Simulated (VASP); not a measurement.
# ReS2 (P-1) in VASP: single point with PBEsol

Aim: the single point of ReS2 with PBEsol.

All numbers are computed with VASP 6.6.1; they aren't measurements. Logs are shortened: lines on timing, memory, paths and dates and some standing lists are left out, and cuts for length are marked.

**1. The cell of the first run**

The typed cell holds 24 atoms: a = 6.400 Å, b = 6.503 Å, c = 13.267 Å, α = 76.87°, β = 89.44°, γ = 61.10°.

**2. Single point, PBEsol**

INCAR reads:

```
SYSTEM = ReS2
PREC = Accurate
ENCUT = 600
EDIFF = 1E-6
ISMEAR = 0
SIGMA = 0.1
LREAL = .FALSE.
LASPH = .TRUE.
NELM = 120
ALGO = Normal
ISIF = 2
LWAVE = .FALSE.
LCHARG = .FALSE.
GGA = PS
NBANDS = 94
GGA_COMPAT = .FALSE.
```

KPOINTS reads:

```
Automatic mesh
0
G
  4 4 2
  0 0 0
```

POSCAR reads:

```
ReS2
1.0
    6.3995039791      0.0000000000      0.0000000000
    3.1426413637      5.6935693714      0.0000000000
    0.1305521424      3.3696191671     12.8315308731
Re S
8 16
Direct
    0.1882055700      0.0657282600      0.2459164500
    0.3134808900      0.4372774700      0.2533641800
    0.7620856600      0.0388536600      0.2486674000
    0.6865191100      0.5627225300      0.7466358200
    0.8117944300      0.9342717400      0.7540835500
    0.2603945000      0.5358469200      0.7493905400
    0.7396055000      0.4641530800      0.2506094600
    0.2379143400      0.9611463400      0.7513326000
    0.9088990700      0.7104741800      0.1573299400
    0.5994856800      0.7804213400      0.8717011200
    0.3698138100      0.7466061000      0.1444524200
    0.1390032200      0.7289119200      0.8857089100
    0.3593166000      0.7681667300      0.6149577200
    0.1319232600      0.7563176800      0.3548578700
    0.6301861900      0.2533939000      0.8555475800
    0.8680767400      0.2436823200      0.6451421300
    0.1011616000      0.2833301000      0.3710458600
    0.5928075800      0.7925052400      0.3419582600
    0.0911009300      0.2895258200      0.8426700600
    0.4071924200      0.2074947600      0.6580417400
    0.8609967800      0.2710880800      0.1142910900
    0.6406834000      0.2318332700      0.3850422800
    0.4005143200      0.2195786600      0.1282988800
    0.8988384000      0.7166699000      0.6289541400
```

Potentials or basis: VASP PAW PBE potentials, release 64 (Re, S).

The run is started by

```sh
$ cat potpaw_PBE.64/Re/POTCAR potpaw_PBE.64/S/POTCAR > POTCAR
$ mpirun -np 1 vasp_std > vasp.out
```

OUTCAR:

```text
SYSTEM = ReS2
   PREC = Accurate
   ENCUT = 600
   EDIFF = 1E-6
   ISMEAR = 0
   LREAL = .FALSE.
   LASPH = .TRUE.
   NELM = 120
   ISIF = 2
   GGA = PS

 ion  position               nearest neighbor table
   1  0.188  0.066  0.246-  17 2.31  21 2.35  14 2.37  23 2.42  18 2.46  11 2.53   7 2.80   3 2.81
                             2 2.91
   2  0.313  0.437  0.253-  23 2.31  22 2.35  11 2.37  17 2.42   9 2.46  14 2.53   3 2.80   7 2.81
                             1 2.91
   3  0.762  0.039  0.249-  22 2.35  21 2.35  14 2.38  23 2.42  18 2.45   9 2.48   7 2.71   2 2.80
                             1 2.81
   4  0.687  0.563  0.747-  10 2.31  13 2.35  15 2.37  24 2.42  19 2.46  16 2.53   8 2.80   6 2.81
                             5 2.91
   5  0.812  0.934  0.754-  24 2.31  12 2.35  16 2.37  10 2.42  20 2.46  15 2.53   6 2.80   8 2.81
                             4 2.91
   6  0.260  0.536  0.749-  12 2.35  13 2.35  15 2.38  24 2.42  19 2.45  20 2.47   8 2.71   5 2.80
                             4 2.81
   7  0.740  0.464  0.251-  21 2.35  22 2.35  11 2.38  17 2.42   9 2.45  18 2.47   3 2.71   1 2.80
                             2 2.81
   8  0.238  0.961  0.751-  13 2.35  12 2.35  16 2.38  10 2.42  20 2.45  19 2.48   6 2.71   4 2.80
                             5 2.81
   9  0.909  0.710  0.157-   7 2.45   2 2.46   3 2.48
  10  0.599  0.780  0.872-   4 2.31   5 2.42   8 2.42
  11  0.370  0.747  0.144-   2 2.37   7 2.38   1 2.53
  12  0.139  0.729  0.886-   6 2.35   5 2.35   8 2.35
  13  0.359  0.768  0.615-   8 2.35   4 2.35   6 2.35
  14  0.132  0.756  0.355-   1 2.37   3 2.38   2 2.53
[... 8 lines left out ...]
  23  0.401  0.220  0.128-   2 2.31   1 2.42   3 2.42
  24  0.899  0.717  0.629-   5 2.31   4 2.42   6 2.42

  LATTYP: Found a triclinic cell.
 ALAT       =     6.5033012330
 B/A-ratio  =     0.9840392979
 C/A-ratio  =     2.0400771741
 COS(alpha) =     0.0098401912
 COS(beta)  =     0.2271123023
 COS(gamma) =     0.4832378589

  Lattice vectors:

 A1 = (  -3.1426413637,  -5.6935693714,   0.0000000000)
 A2 = (  -6.3995039791,   0.0000000000,   0.0000000000)
 A3 = (  -0.1305521424,  -3.3696191671, -12.8315308731)

Analysis of symmetry for initial positions (statically):
=====================================================================
 Subroutine PRICEL returns:
 Original cell was already a primitive cell.

 Routine SETGRP: Setting up the symmetry group for a
 triclinic supercell.

 Subroutine GETGRP returns: Found  2 space group operations
 (whereof  2 operations were pure point group operations)
 out of a pool of  2 trial point group operations.

The static configuration has the point symmetry S_2 .

Analysis of symmetry for dynamics (positions and initial velocities):
[... 159 lines left out ...]
   TEBEG  =    0.0;   TEEND  =   0.0 temperature during run
   PSTRESS=    0.0 pullay stress
   NELECT =     152.0000    total number of electrons
   NUPDOWN=      -1.0000    fix difference up-down
   EMIN   =  10.00;   EMAX   =-10.00  energy-range for DOS
   EFERMI =   0.00;   METHOD = LEGACY
   ISMEAR =     0;   SIGMA  =   0.10  broadening in eV -4-tet -1-fermi 0-gaus
   EFERMI_NEDOS =   21; number of points for ismear=-14 and -15
   IALGO  =     38    algorithm
   IMIX   =      4    mixing-type and parameters
     AMIX     =   0.40;   BMIX     =  1.00
     AMIX_MAG =   1.60;   BMIX_MAG =  1.00
  volume/ion in A,a.u.               =      19.48       131.46
  Fermi-wavevector in a.u.,A,eV,Ry     =   1.125692  2.127249 17.241063  1.267182
  Thomas-Fermi vector in A             =   2.262370
   LORBIT       =      0    0 simple, 1 ext, 2 COOP (PROOUT), +10 PAW based schemes
   GGA     = PS    functional components
   LHFCALC =     F    Hartree Fock is set to
   AEXX    =    0.0000 exact exchange contribution
   IVDW    =     0    specifies the selected vdW correction
   LEPSILON=     F    determine dielectric tensor
   LRPA    =     F    only Hartree local field effects (RPA)
 non-spin polarized calculation
 Gauss-broadening in eV      SIGMA  =   0.10
  energy-cutoff  :      600.00
  volume of cell :      467.53
 maximum number of plane-waves:     15638
 NGX is ok and might be reduce to    54
   NGX = 25   NGY = 25   NGZ = 53

 number of electron     152.0000000 magnetization

 Free energy of the ion-electron system (eV)
  ---------------------------------------------------
  ext. energy  EPLUGINS =         0.00000000
  ---------------------------------------------------
  free energy    TOTEN  =      -191.99630754 eV

  energy without entropy =     -191.99630754  energy(sigma->0) =     -191.99630754

 E-fermi :   4.9803     XC(G=0): -10.3305

 val. band max:        4.5465532290   @ k =   0.0000   0.2500   0.5000
 cond. band min:       5.8282343110   @ k =   0.0000   0.0000   0.0000
 fundamental gap:      1.2816810820
 Fermi energy:         4.9802779557

 k-point     1 :       0.0000    0.0000    0.0000
  band No.  band energies     occupation
      1     -10.3071      2.00000
      2     -10.2139      2.00000
      3      -8.9237      2.00000
      4      -8.8193      2.00000
      5      -8.5131      2.00000
      6      -8.4658      2.00000
[... 1809 lines left out ...]
     87       7.0202      0.00000
     88       7.0225      0.00000
 [bands above 88 left out]

------------------------ aborting loop because EDIFF is reached ----------------------------------------

  FORCE on cell =-STRESS in cart. coord.  units (eV):
  Direction    XX          YY          ZZ          XY          YZ          ZX
  --------------------------------------------------------------------------------------
  -------------------------------------------------------------------------------------
  Total       -9.4781702     -8.3438713     -3.6124551     -0.2769096     -0.2154714      0.1591293
  in kB      -32.4807226    -28.5935958    -12.3795151     -0.9489408     -0.7383985      0.5453200
  external PRESSURE =     -24.4846112 kB  Pullay stress =       0.0000000 kB

 VOLUME and BASIS-vectors are now :
 -----------------------------------------------------------------------------
  energy-cutoff  :      600.00
  volume of cell :      467.53
      direct lattice vectors                 reciprocal lattice vectors
     6.399503979  0.000000000  0.000000000     0.156262111 -0.086250951  0.021060036
     3.142641364  5.693569371  0.000000000     0.000000000  0.175636746 -0.046123019
     0.130552142  3.369619167 12.831530873     0.000000000  0.000000000  0.077933024

 POSITION                                       TOTAL-FORCE (eV/Angst)
 -----------------------------------------------------------------------------------
      1.44309      1.20287      3.15548         0.055512      0.000389     -0.059331
      3.41341      3.34341      3.25105        -0.059864     -0.003942      0.076834
      5.03154      1.05913      3.19078        -0.036091     -0.029572     -0.018298
      6.25929      5.71978      9.58048         0.059864      0.003942     -0.076834
      8.22961      7.86032      9.67605        -0.055512     -0.000389      0.059331
      3.44820      5.57604      9.61583        -0.032419     -0.024950     -0.036900
[... 16 lines left out ...]
      3.26990      1.68250      1.64627         0.029236     -0.093735      0.082011
      8.08647      6.19975      8.07044         0.025121     -0.092530      0.091933
 -----------------------------------------------------------------------------------
    total drift:                               -0.000000      0.000000      0.000000

  FREE ENERGIE OF THE ION-ELECTRON SYSTEM (eV)
  ---------------------------------------------------
  free  energy   TOTEN  =      -191.9963075385 eV

  energy  without entropy=     -191.9963075385  energy(sigma->0) =     -191.99630754
```

OSZICAR:

```text
N       E                     dE             d eps       ncg     rms          rms(c)
DAV:   1     0.269493349492E+04    0.26949E+04   -0.53152E+04  5072   0.178E+03
DAV:   2     0.349399831199E+03   -0.23455E+04   -0.21997E+04  6904   0.124E+03
DAV:   3    -0.102977151557E+03   -0.45238E+03   -0.42103E+03  7442   0.659E+02
DAV:   4    -0.190624497450E+03   -0.87647E+02   -0.83301E+02  6828   0.335E+02
DAV:   5    -0.199843893853E+03   -0.92194E+01   -0.89294E+01  6336   0.102E+02    0.108E+02
DAV:   6    -0.193176409834E+03    0.66675E+01   -0.56355E+01  7304   0.764E+01    0.334E+01
DAV:   7    -0.192440573806E+03    0.73584E+00   -0.16633E+01  7176   0.356E+01    0.241E+01
DAV:   8    -0.192008580421E+03    0.43199E+00   -0.23423E+00  6536   0.159E+01    0.466E+00
DAV:   9    -0.192000523205E+03    0.80572E-02   -0.95013E-01  7384   0.728E+00    0.183E+00
DAV:  10    -0.191995376690E+03    0.51465E-02   -0.12584E-01  6416   0.340E+00    0.132E+00
DAV:  11    -0.191995789953E+03   -0.41326E-03   -0.26471E-02  7176   0.131E+00    0.852E-01
DAV:  12    -0.191996185677E+03   -0.39572E-03   -0.73521E-03  7144   0.871E-01    0.306E-01
DAV:  13    -0.191996296120E+03   -0.11044E-03   -0.20323E-03  6576   0.381E-01    0.201E-01
DAV:  14    -0.191996305666E+03   -0.95461E-05   -0.43260E-04  7000   0.160E-01    0.745E-02
DAV:  15    -0.191996303482E+03    0.21840E-05   -0.11630E-04  7184   0.852E-02    0.428E-02
DAV:  16    -0.191996304046E+03   -0.56447E-06   -0.47302E-05  6136   0.502E-02    0.201E-02
DAV:  17    -0.191996307193E+03   -0.31465E-05   -0.13237E-05  4200   0.364E-02    0.242E-02
DAV:  18    -0.191996307539E+03   -0.34570E-06   -0.23685E-06  3248   0.171E-02
   1 F= -.19199631E+03 E0= -.19199631E+03  d E =-.336842E-10
```

Wall time 27 min (1 thread of Intel Xeon 6975P-C (Granite Rapids), shared host); peak memory 1.1 GiB.

What came out:

```yaml
Free_energy: -191.9963 eV
Pressure: -2.4 GPa
Largest_force: 0.245 eV/Å
Band_gap_on_the_k_mesh: 1.28 eV
```

Forces in eV/Å, atoms in the order of the input:
```
Re   0.056  0.000 -0.059
Re  -0.060 -0.004  0.077
Re  -0.036 -0.030 -0.018
Re   0.060  0.004 -0.077
Re  -0.056  0.000  0.059
Re  -0.032 -0.025 -0.037
Re   0.032  0.025  0.037
Re   0.036  0.030  0.018
S    0.019 -0.013  0.244
S   -0.029  0.094 -0.082
S   -0.033  0.110  0.178
S    0.036 -0.040 -0.045
S   -0.038  0.039  0.060
S    0.029 -0.105 -0.185
S    0.033 -0.110 -0.178
S   -0.029  0.105  0.185
S   -0.025  0.093 -0.092
S   -0.020  0.014 -0.244
S   -0.019  0.013 -0.244
S    0.020 -0.014  0.244
S   -0.036  0.040  0.045
S    0.038 -0.039 -0.060
S    0.029 -0.094  0.082
S    0.025 -0.093  0.092
```

Levels at points of the mesh, in eV from the valence-band top:
| k point | band 74 | band 75 | band 76 | band 77 | band 78 | band 79 |
| --- | --- | --- | --- | --- | --- | --- |
| (0.00, 0.00, 0.00) | -0.26 | -0.19 | 0.00 | 1.28 | 1.43 | 1.96 |
| (0.50, 0.00, 0.00) | -0.47 | -0.37 | -0.37 | 1.57 | 1.58 | 1.91 |
| (0.00, 0.50, 0.00) | -0.38 | -0.18 | -0.18 | 1.69 | 1.69 | 1.84 |
| (0.50, 0.50, 0.00) | -0.41 | -0.40 | -0.36 | 1.62 | 1.64 | 1.78 |
| (0.00, 0.00, 0.50) | -0.33 | -0.06 | -0.06 | 1.35 | 1.36 | 1.97 |
| (0.50, 0.00, 0.50) | -0.46 | -0.40 | -0.36 | 1.52 | 1.64 | 1.84 |
| (0.00, 0.50, 0.50) | -0.29 | -0.18 | -0.13 | 1.65 | 1.76 | 1.82 |
| (0.50, 0.50, 0.50) | -0.48 | -0.38 | -0.37 | 1.62 | 1.62 | 1.77 |

Caveat: the PAW data sets were made with another functional, which shifts forces and pressure a little; spin-orbit coupling is left out, which moves the levels of the heavy elements.
